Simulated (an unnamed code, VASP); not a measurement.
**BN in two plane-wave programs**

Aim: how closely do two programs agree when they are given the same cell, functional and k mesh? The cell is taken from a series of runs on this material, whose earlier steps may have relaxed, scaled, displaced or heated it; both programs get it as it stands.

Main program and level: unnamed code; plane waves, with VASP 6.6.1 beside it; PBE.

**1. Starting point**

It takes space group Imm2 (No. 44, orthorhombic). The conventional cell has a = 2.460 Å, b = 2.562 Å, c = 3.656 Å, α = 90.00°, β = 90.00°, γ = 90.00°. Nearest to B lie 4 N at 1.54 to 1.57 Å. Nearest to N lie 4 B at 1.54 to 1.57 Å. Farther neighbours and most contacts between anions are not listed.

Coordinates:

```cif
data_structure
_symmetry_space_group_name_H-M 'P 1'
_symmetry_Int_Tables_number 1
_cell_length_a 2.5485
_cell_length_b 2.5485
_cell_length_c 2.4601
_cell_angle_alpha 61.141
_cell_angle_beta 61.141
_cell_angle_gamma 60.339
_cell_volume 11.52
loop_
_atom_site_label
_atom_site_type_symbol
_atom_site_fract_x
_atom_site_fract_y
_atom_site_fract_z
_atom_site_occupancy
B1 B 0.99941 0.99941 0.00059 1
N2 N 0.25059 0.25059 0.24941 1
```

**2. VASP: zone-centre phonons, PBE, pair 1**

Second derivatives magnify differences that forces hide, and they need a tight electronic threshold.

Lines of VASP's logs that name or quote its potential files are left out.

INCAR

```
SYSTEM = BN
PREC = Accurate
ENCUT = 600
EDIFF = 1E-08
NELM = 120
ISMEAR = 0
SIGMA = 0.01
LREAL = .FALSE.
ALGO = Normal
GGA = PE
NBANDS = 10
LORBIT = 11
LWAVE = .FALSE.
LCHARG = .FALSE.
ISIF = 2
IBRION = 8
LASPH = .TRUE.
GGA_COMPAT = .FALSE.
EFERMI = MIDGAP
KPAR = 2
```

POSCAR

```
BN
1.0
   -0.0358619983      1.7754231135      1.8279476617
    1.7754231135     -0.0358619983      1.8279476617
    1.7395611152      1.7395611152      0.0000000000
B N
1 1
Direct
    0.9994108100      0.9994108100      0.0005891900
    0.2505891900      0.2505891900      0.2494108100
```

KPOINTS

```
Automatic mesh
0
Gamma
12 12 12
0 0 0
```

The projector-augmented-wave data sets are B and N (PBE family, release 64).

Run with:

```bash
> mpirun -np 2 vasp_std
```

Numbers of over 12 decimals in the logs are rounded to 6 here.

Log:

```text
[banner, memory and clock lines left out]
running    2 mpi-ranks, on    1 nodes
 distrk:  each k-point on    1 cores,    2 groups
 distr:  one band on    1 cores,    1 groups

 POSCAR found type information on POSCAR B N
 POSCAR found :  2 types and       2 ions
 LDA part: xc-table for (Slater+PW92), standard interpolation
 POSCAR, INCAR and KPOINTS ok, starting setup
 FFT: planning ... GRIDC
 FFT: planning ... GRID_SOFT
 FFT: planning ... GRID
 WAVECAR not read
 entering main loop
       N       E                     dE             d eps       ncg     rms          rms(c)
DAV:   1     0.151313393843E+02    0.15131E+02   -0.55093E+03  5656   0.895E+02
DAV:   2    -0.177884596898E+02   -0.32920E+02   -0.32012E+02  6820   0.200E+02
DAV:   3    -0.184066859398E+02   -0.61823E+00   -0.61711E+00  6668   0.236E+01
DAV:   4    -0.184076135324E+02   -0.92759E-03   -0.92754E-03  6160   0.945E-01
DAV:   5    -0.184076144227E+02   -0.89026E-06   -0.89024E-06  6484   0.310E-02    0.684E+00
DAV:   6    -0.174916362422E+02    0.91598E+00   -0.30304E+00  7094   0.116E+01    0.334E+00
DAV:   7    -0.174104344556E+02    0.81202E-01   -0.10993E-01  6262   0.295E+00    0.193E+00
DAV:   8    -0.173952026109E+02    0.15232E-01   -0.39495E-02  6434   0.157E+00    0.211E-01
DAV:   9    -0.173954298918E+02   -0.22728E-03   -0.83238E-04  6058   0.282E-01    0.818E-02
DAV:  10    -0.173955050435E+02   -0.75152E-04   -0.11562E-04  6290   0.104E-01    0.156E-02
DAV:  11    -0.173955098451E+02   -0.48017E-05   -0.78259E-06  6664   0.254E-02    0.911E-03
DAV:  12    -0.173955099914E+02   -0.14630E-06   -0.13031E-06  6268   0.909E-03    0.106E-03
DAV:  13    -0.173955100179E+02   -0.26515E-07   -0.40565E-08  6396   0.206E-03    0.301E-04
DAV:  14    -0.173955100321E+02   -0.14186E-07   -0.30753E-09  3506   0.506E-04    0.115E-04
DAV:  15    -0.173955100326E+02   -0.52103E-09   -0.18508E-10  3108   0.204E-04
   1 F= -.17395510E+02 E0= -.17395510E+02  d E =0.000000E+00
 Linear response reoptimize wavefunctions to high precision
DAV:   1    -0.173955100326E+02    0.78558E-10   -0.18250E-11  3708   0.397E-05
 Linear response DOF=           4
 Linear response progress:
  Degree of freedom:   1/  4
       N       E                     dE             d eps       ncg     rms          rms(c)
RMM:   1    -0.413422794830E-01   -0.41342E-01   -0.24819E-02 44706   0.144E+00
RMM:   2    -0.360788268754E-01    0.52635E-02   -0.88451E-04 26824   0.337E-01    0.141E-01
RMM:   3    -0.360636307477E-01    0.15196E-04   -0.79585E-05 28262   0.749E-02    0.800E-02
RMM:   4    -0.363370075507E-01   -0.27338E-03   -0.11290E-04 28271   0.885E-02    0.749E-03
RMM:   5    -0.363177140611E-01    0.19293E-04   -0.75154E-07 28869   0.107E-02    0.114E-03
RMM:   6    -0.363129704706E-01    0.47436E-05    0.29622E-08 29058   0.122E-03    0.465E-04
RMM:   7    -0.363097190764E-01    0.32514E-05    0.53642E-10 29308   0.788E-04    0.687E-05
RMM:   8    -0.363097834298E-01   -0.64353E-07   -0.65601E-09 29438   0.744E-05    0.975E-06
RMM:   9    -0.363097336010E-01    0.49829E-07   -0.12343E-09 29831   0.152E-05    0.228E-06
RMM:  10    -0.363097336507E-01   -0.49660E-10   -0.54914E-10 27059   0.702E-06    0.422E-07
 first order change of Fermi-energy  -0.36080E-04
 force on displaced ion       1 direction 1 : -25.933  -2.448   0.000
 Linear response progress:
  Degree of freedom:   2/  4
       N       E                     dE             d eps       ncg     rms          rms(c)
RMM:   1    -0.410303547498E-01   -0.41030E-01   -0.16338E-02 13846   0.146E+00
RMM:   2    -0.365858955351E-01    0.44445E-02   -0.90222E-04  8640   0.329E-01    0.147E-01
RMM:   3    -0.365600813763E-01    0.25814E-04   -0.10470E-04  9005   0.819E-02    0.824E-02
RMM:   4    -0.368332657764E-01   -0.27318E-03   -0.11865E-04  8995   0.880E-02    0.105E-02
RMM:   5    -0.368444232358E-01   -0.11157E-04   -0.80285E-07  9234   0.888E-03    0.392E-03
RMM:   6    -0.368318862273E-01    0.12537E-04   -0.29054E-07  9192   0.507E-03    0.578E-04
RMM:   7    -0.368286116850E-01    0.32745E-05   -0.85552E-09  9341   0.856E-04    0.117E-04
RMM:   8    -0.368279286045E-01    0.68308E-06   -0.81717E-10  9410   0.179E-04    0.367E-05
RMM:   9    -0.368279172706E-01    0.11334E-07   -0.70977E-10  9494   0.437E-05    0.224E-06
RMM:  10    -0.368279171687E-01    0.10196E-09   -0.74868E-10  8758   0.571E-06    0.113E-06
 first order change of Fermi-energy  -0.47125E+01
 force on displaced ion       1 direction 3 :  -0.000  -0.000 -25.247
 Linear response progress:
  Degree of freedom:   3/  4
       N       E                     dE             d eps       ncg     rms          rms(c)
RMM:   1    -0.233127963782E+00   -0.23313E+00    0.11706E-01 36779   0.336E+00
RMM:   2    -0.227707245590E+00    0.54207E-02   -0.24194E-03 26522   0.545E-01    0.227E-01
RMM:   3    -0.228865207751E+00   -0.11580E-02   -0.39041E-04 26056   0.162E-01    0.123E-01
RMM:   4    -0.231089752185E+00   -0.22245E-02   -0.37572E-04 25248   0.161E-01    0.250E-02
RMM:   5    -0.231174036864E+00   -0.84285E-04   -0.78869E-06 29123   0.311E-02    0.149E-03
RMM:   6    -0.231187151398E+00   -0.13115E-04   -0.37621E-08 28257   0.197E-03    0.581E-04
RMM:   7    -0.231182014840E+00    0.51366E-05    0.13501E-08 29319   0.779E-04    0.615E-05
RMM:   8    -0.231182308256E+00   -0.29342E-06   -0.17388E-09 27323   0.688E-05    0.300E-05
RMM:   9    -0.231182163447E+00    0.14481E-06   -0.25002E-09 29525   0.530E-05    0.365E-06
RMM:  10    -0.231182171715E+00   -0.82673E-08    0.66738E-10 28014   0.126E-05    0.918E-07
 first order change of Fermi-energy   0.16943E-03
 force on displaced ion       2 direction 1 : -25.933  -2.444  -0.001
 Linear response progress:
  Degree of freedom:   4/  4
       N       E                     dE             d eps       ncg     rms          rms(c)
RMM:   1    -0.231836780803E+00   -0.23184E+00    0.13784E-01 11608   0.337E+00
RMM:   2    -0.227791657507E+00    0.40451E-02   -0.24259E-03  8542   0.544E-01    0.233E-01
RMM:   3    -0.228918286878E+00   -0.11266E-02   -0.42339E-04  8323   0.168E-01    0.126E-01
RMM:   4    -0.231150179511E+00   -0.22319E-02   -0.40657E-04  8056   0.167E-01    0.251E-02
RMM:   5    -0.231221626998E+00   -0.71447E-04   -0.77312E-06  9316   0.315E-02    0.188E-03
RMM:   6    -0.231239090444E+00   -0.17463E-04   -0.35092E-08  9357   0.176E-03    0.566E-04
RMM:   7    -0.231233383492E+00    0.57070E-05   -0.40838E-09  9344   0.608E-04    0.196E-04
RMM:   8    -0.231233393399E+00   -0.99069E-08   -0.93588E-10  9276   0.229E-04    0.283E-05
 first order change of Fermi-energy   0.47133E+01
 force on displaced ion       2 direction 3 :  -0.000  -0.000 -25.249
 Linear response finished
```

OUTCAR, selected parts (step 2):

```text
ion  position               nearest neighbor table
   1  0.999  0.999  0.001-   2 1.54   2 1.54   2 1.57   2 1.57
   2  0.251  0.251  0.249-   1 1.54   1 1.54   1 1.57   1 1.57

  LATTYP: Found a body centered orthorhombic cell.
 ALAT       =     2.4601109217
 B/A-ratio  =     1.0412310875
 C/A-ratio  =     1.4860693033

 Subroutine GETGRP returns: Found  4 space group operations
 (whereof  4 operations were pure point group operations)

The static configuration has the point symmetry C_2v.

 Found    280 irreducible k-points:

   k-points           NKPTS =    280   k-points in BZ     NKDIM =    280   number of bands    NBANDS=     10

   dimension x,y,z NGX =    20 NGY =   20 NGZ =   20
   dimension x,y,z NGXF=    40 NGYF=   40 NGZF=   40

   ENCUT  =  600.0 eV  44.10 Ry    6.64 a.u.   5.09  5.09  4.91*2*pi/ulx,y,z

   NELECT =       8.0000    total number of electrons

 k-points in reciprocal lattice and weights: Automatic mesh
   0.00000000  0.00000000  0.00000000       0.001
   0.08333333  0.00000000  0.00000000       0.002
   0.16666667 -0.00000000  0.00000000       0.002
   0.25000000  0.00000000  0.00000000       0.002
   0.33333333  0.00000000  0.00000000       0.002
   0.41666667  0.00000000  0.00000000       0.002
   0.50000000  0.00000000  0.00000000       0.001
   0.08333333  0.08333333  0.00000000       0.001
   0.16666667  0.08333333  0.00000000       0.002
[...]
0.25000000  0.25000000  0.50000000       0.001
  -0.25000000  0.25000000  0.50000000       0.001

 average (electrostatic) potential at core
       1 -24.1325       2 -60.0897

  Total        1.4541326      1.4541326      0.0205565      1.4442432      0.0000000      0.0000000
  in kB      202.2526964    202.2526964      2.8591737    200.8772011      0.0000000      0.0000000
  external PRESSURE =     135.7881888 kB  Pullay stress =       0.0000000 kB

  energy-cutoff  :      600.00
  volume of cell :       11.52
      direct lattice vectors                 reciprocal lattice vectors
    -0.035861998  1.775423114  1.827947662    -0.276047099  0.276047099  0.273530808
     1.775423114 -0.035861998  1.827947662     0.276047099 -0.276047099  0.273530808
     1.739561115  1.739561115  0.000000000     0.287428821  0.287428821 -0.273530808

 POSITION                                       TOTAL-FORCE (eV/Angst)
 -----------------------------------------------------------------------------------
      1.73956      1.73956      3.65374        -0.000000     -0.000000     -0.010675
      0.86978      0.86978      0.91613         0.000000      0.000000      0.010675
 -----------------------------------------------------------------------------------
    total drift:                               -0.000001     -0.000001     -0.000023

 Eigenvectors and eigenvalues of the dynamical matrix
 ----------------------------------------------------

   1 f  =   33.718578 THz   211.860075 2PiTHz 1124.730700 cm-1   139.448771 meV
             X         Y         Z           dx          dy          dz
      1.739561  1.739561  3.653741    -0.531186   -0.531186    0.000000
      0.869781  0.869781  0.916128     0.466735    0.466735   -0.000000

   2 f  =   31.804069 THz   199.830860 2PiTHz 1060.869553 cm-1   131.531002 meV
             X         Y         Z           dx          dy          dz
      1.739561  1.739561  3.653741     0.000000    0.000000    0.751176
      0.869781  0.869781  0.916128    -0.000000    0.000000   -0.660102

   3 f  =   30.675026 THz   192.736874 2PiTHz 1023.208736 cm-1   126.861658 meV
             X         Y         Z           dx          dy          dz
      1.739561  1.739561  3.653741     0.531149   -0.531149   -0.000000
      0.869781  0.869781  0.916128    -0.466777    0.466777    0.000000

   4 f/i=    0.000571 THz     0.003589 2PiTHz    0.019051 cm-1     0.002362 meV
             X         Y         Z           dx          dy          dz
      1.739561  1.739561  3.653741     0.000000    0.000000    0.660102
      0.869781  0.869781  0.916128     0.000000    0.000000    0.751176

   5 f/i=    0.001159 THz     0.007283 2PiTHz    0.038662 cm-1     0.004794 meV
             X         Y         Z           dx          dy          dz
      1.739561  1.739561  3.653741    -0.466735   -0.466735    0.000000
      0.869781  0.869781  0.916128    -0.531186   -0.531186    0.000000

   6 f/i=    0.001406 THz     0.008832 2PiTHz    0.046887 cm-1     0.005813 meV
             X         Y         Z           dx          dy          dz
      1.739561  1.739561  3.653741     0.466777   -0.466777    0.000000
      0.869781  0.869781  0.916128     0.531149   -0.531149    0.000000

 ELASTIC MODULI CONTR FROM IONIC RELAXATION (kBar)
 Direction    XX          YY          ZZ          XY          YZ          ZX
 --------------------------------------------------------------------------------
 XX         -15.2768    -15.2768    -19.2259    -26.0637     -0.0000     -0.0000
 YY         -15.2768    -15.2768    -19.2259    -26.0637     -0.0000     -0.0000
 ZZ         -19.2259    -19.2259    -24.1958    -32.8012     -0.0000     -0.0000
 XY         -26.0637    -26.0637    -32.8012    -44.4672     -0.0000     -0.0000
 YZ          -0.0000     -0.0000     -0.0000     -0.0000    -76.0889    -71.6928
 ZX          -0.0000     -0.0000     -0.0000     -0.0000    -71.6928    -73.1460
 --------------------------------------------------------------------------------
```

**3. The unnamed code: zone-centre phonons, PBE, pair 1**

The unnamed code runs on its PAW soft_1 files.

The same cell, functional and mesh now go to the unnamed code, which takes its cutoff from its data sets.

input.yaml

```yaml
crystal:
  lattice:
    - [-0.0358619983, 1.7754231135, 1.8279476617]
    - [1.7754231135, -0.0358619983, 1.8279476617]
    - [1.7395611152, 1.7395611152, 0.0]
  atoms:
    - { symbol: B, position: [-0.00058919, -0.00058919, 0.00058919] }
    - { symbol: "N", position: [0.25058919, 0.25058919, 0.24941081] }
kpoints:
  mp_grid: { grid: [12, 12, 12] }
hamiltonian:
  xc: pbe
  pseudopotentials: { kind: paw, paw: { folder: soft_1 } }
scf:
  occupations: { method: fixed }
output:
  eigenvalues: true
phonons:
  method: dfpt
```

Run with:

```bash
> dft run input.yaml --threads 4 --pin off --max-ram 10240MiB --backend cpu --events-out ev --progress --plain --runs-dir out
```

Log:

```text
zone centre: on kpoints.mp_grid the ground state, and the responses unless they are solved on pairs of k-points, stand on 476 of the mesh's 1728 k-points, reduced under 2 symmetry operations, with k and −k counted as one. Each operation leaves every solved displacement unchanged or reverses it
Engine: dft, x86_64-unknown-linux-gnu
Pseudopotentials: kind: paw
Pseudopotential: B, paw, valence charge 3, recommended cutoff 420 eV (normal), soft_1/B.paw
Pseudopotential: N, paw, valence charge 5, recommended cutoff 420 eV (normal), soft_1/N.paw
Functional definition: PBE
  parameter kappa = 0.804
  parameter beta = 0.066725
  exchange = pbe_x(kappa = kappa, mu = beta*pi^2/3)
  correlation = pbe_c(beta = beta)
Crystal: 2 atoms, lattice volume = 11.519 Å³
Basis set: ecut = 420 eV, 235 PW (Γ), exchange–correlation on 36×36×36 points (8 copies of the dense FFT grid, shifted against one another)
Bands: 8, of which v1, the nominal top of the filled ones, is band 4 counted from 1 (3 counted from 0)
Symmetry: 4 space group operations
k-points: 476 of 1728 (irreducible under 2 space group operations, time reversal used)
Non-local potential: B, projectors of the file, l = 0: 2, l = 1: 2, l = 2: 1
Non-local potential: N, projectors of the file, l = 0: 2, l = 1: 2, l = 2: 1
PAW form: soft (Blöchl's): semilocal exchange-correlation on the pseudo side does not see the compensation charge
PAW one-centre angular grid: B, 110 points (default); XC on 64 Gauss nodes
PAW one-centre angular grid: N, 110 points (default); XC on 64 Gauss nodes
Initial density: superposition of atomic densities (chi_scale 0.1, normalization cell, long waves kept (reshape's long-wave potential 0.00 eV rms))
Initial wavefunctions: pseudopotential atomic-orbital guess
Functional: x = pbe(κ = 0.804, μ = 0.219515), c = pbe(β = 0.066725)
SCF iter   1: F=—  HF=-542.919427 eV  |F-HF|=—  |Δ(HF+E_count)|=         —  Δρ=1.51e-1  dr2=2.12e0  ethr=3.10e-3  ⟨swp⟩=3.9  Hψ=21498  notcnv=0  defer=865
preconditioner: auto → none  [insulator: Δε(μ)=5.453 eV  Ē_g=20.684 eV  n_scr=0 (ndim 8)  ℏωp=30.9 eV  f_vac=0.000  ε∞_Penn≈3.2]
SCF iter   2: F=—  HF=-542.278777 eV  |F-HF|=—  |Δ(HF+E_count)|=   6.41e-1  Δρ=6.52e-2  dr2=2.66e-1  ethr=3.10e-3  ⟨swp⟩=2.0  Hψ=11223  notcnv=0  defer=120
SCF iter   3: F=—  HF=-542.226245 eV  |F-HF|=—  |Δ(HF+E_count)|=   5.25e-2  Δρ=2.34e-2  dr2=3.74e-2  ethr=3.10e-3  ⟨swp⟩=3.0  Hψ=6196  notcnv=0  defer=884
SCF iter   4: F=—  HF=-542.222860 eV  |F-HF|=—  |Δ(HF+E_count)|=   3.38e-3  Δρ=3.10e-3  dr2=3.83e-4  ethr=4.68e-4  ⟨swp⟩=3.0  Hψ=6666  notcnv=0  defer=950
SCF iter   5: F=—  HF=-542.223007 eV  |F-HF|=—  |Δ(HF+E_count)|=   1.48e-4  Δρ=2.81e-4  dr2=4.22e-6  ethr=4.78e-6  ⟨swp⟩=3.0  Hψ=6364  notcnv=0  defer=952
SCF iter   6: F=—  HF=-542.223008 eV  |F-HF|=—  |Δ(HF+E_count)|=   6.42e-7  Δρ=1.98e-5  dr2=1.14e-8  ethr=5.27e-8  ⟨swp⟩=2.7  Hψ=5961  notcnv=0  defer=13
SCF iter   7: F=—  HF=-542.223008 eV  |F-HF|=—  |Δ(HF+E_count)|=   2.38e-7  Δρ=2.31e-6  dr2=3.98e-10  ethr=1.42e-10  ⟨swp⟩=2.0  Hψ=5656  notcnv=0
SCF iter   8: F=-542.223008 eV  HF=-542.223008 eV  |F-HF|=1.71e-12  |Δ(HF+E_count)|=  1.14e-10  Δρ=2.91e-7  dr2=6.94e-12  ethr=1.25e-12  ⟨swp⟩=6.6  Hψ=19552  notcnv=0
SCF 1 converged in 8 iterations: F = -542.223008 eV  dr2 = 6.94e-12
  greatest PAW one-centre occupation: 0.791 electrons in one spin orbital (limit 2), on the N atom at site 1 (counted from 0), in its partial waves of l = 0
DFPT response loops at Γ: preconditioner auto → none (the input reference at scf.mixing.eps_inf says where Resta's filter doesn't serve); β = 0.50; Broyden in place of MSR1
SCF converged after 8 iterations
Free energy (F): -542.223008 eV
Harris-Foulkes:  -542.223008 eV  (|F-HF|=1.71e-12)
Internal energy: -542.223008 eV  (E = F + TS)
E sigma→0 (E₀):  -542.223008 eV
Fermi energy:    11.839723 eV
--- Per-component energies (eV) ---
  E_band       = 28.644515
  E_kinetic    = 185.158179
  E_local      = -156.349742  (includes V_loc(G=0)·N_el)
  E_nonlocal   = 42.299487
  E_hartree    = 48.429126
  E_xc         = -93.591237
  E_vxc        = -115.767049  (∫ρ·V_xc dr)
  E_paw        = -206.825491  (= ΣΔE_a)
  E_vpaw       = -23.555518  (= ΣTr[D̂ρ^β])
  E_aug_tail   = 0.000935  (compensation charges beyond the density's cutoff)
  E_ewald      = -361.344265
  E_smearing   = -0.000000  (= −TS)
  E_closure    = -0.000000  (closes the sum)
  Σ components = -542.223008   (vs F -542.223008, Δ=0.00e0)
--- Band table (eV; the first three rows and the last of 476) ---
  k-point 0: bands = ["-8.9453", "11.3524", "11.5369", "11.8397", "19.9357", "20.3295", "21.0054", "22.6605"]
  k-point 1: bands = ["-8.7671", "10.7341", "11.3544", "11.3594", "20.2470", "20.4379", "21.2565", "23.2837"]
  k-point 2: bands = ["-8.2386", "8.7046", "10.7772", "10.9175", "20.7291", "20.9817", "21.7861", "24.5907"]
  k-point 475: bands = ["-3.4455", "2.2135", "6.4161", "7.2490", "16.3161", "21.5679", "29.8065", "29.8615"]
--- Phonons (Γ-DFPT): 4 representative perturbations + reference, on 476 of 1728 k-points (Σ response iterations 12) ---
  k mesh reduced under 2 symmetry operations, with k and −k counted as one. Each operation leaves every solved displacement unchanged or reverses it
  ASR residual: 1.359e-4 → 0.000e0 eV/Å²; symmetrization residual: 7.262e-7 eV/Å²
  ASR residual per site (eV/Å²): 2.49e-5 1.36e-4
  Γ frequencies (cm⁻¹): 0.00 0.00 0.00 1018.74 1055.88 1120.56
  non-analytic LO–TO correction: not included (Born effective charges unavailable; polar crystals: no LO–TO splitting at Γ)
```

It took 17 s on 4 threads of Intel Xeon at 2.50GHz (Skylake/Cascade Lake), shared host; peak memory 0.43 GiB.

The column dr2 measures how far the density is from self-consistency, as an energy; F and HF (Harris–Foulkes) agree once it is small.

**4. Comparison**

Known differences besides the potentials themselves: fixed occupations in the unnamed code, narrow Gaussian smearing in VASP; the cutoff is 420 eV in the unnamed code and 600 eV in VASP. Total energies have different zeros and are not compared.

The two programs side by side:

| quantity | unnamed code | VASP | difference |
| --- | --- | --- | --- |
| optical mode 1 (cm⁻¹) | 1018.7 | 1023.2 | -0.44 % |
| optical mode 2 (cm⁻¹) | 1055.9 | 1060.9 | -0.47 % |
| optical mode 3 (cm⁻¹) | 1120.6 | 1124.7 | -0.37 % |

Modes are paired by rising frequency, not by their patterns, so a pair may set unlike modes beside each other; they are those without the splitting of longitudinal modes.

(Part 1 of 2 ends here.)

[Lines on the potential files, build, host, timing and source positions are cut from VASP's logs without a mark.]

[Logs are printed without paths, hosts, clocks, repeated set-up lines and the standing remarks that a program may print on its own settings, such as how far it seeks lower states.]

[Hosts, paths, dates, database ids (printed as entryN), source tags and the programs' standing remarks are cut or masked in the printed files.]

[VASP runs that did not converge can be left out without a line of their own.]
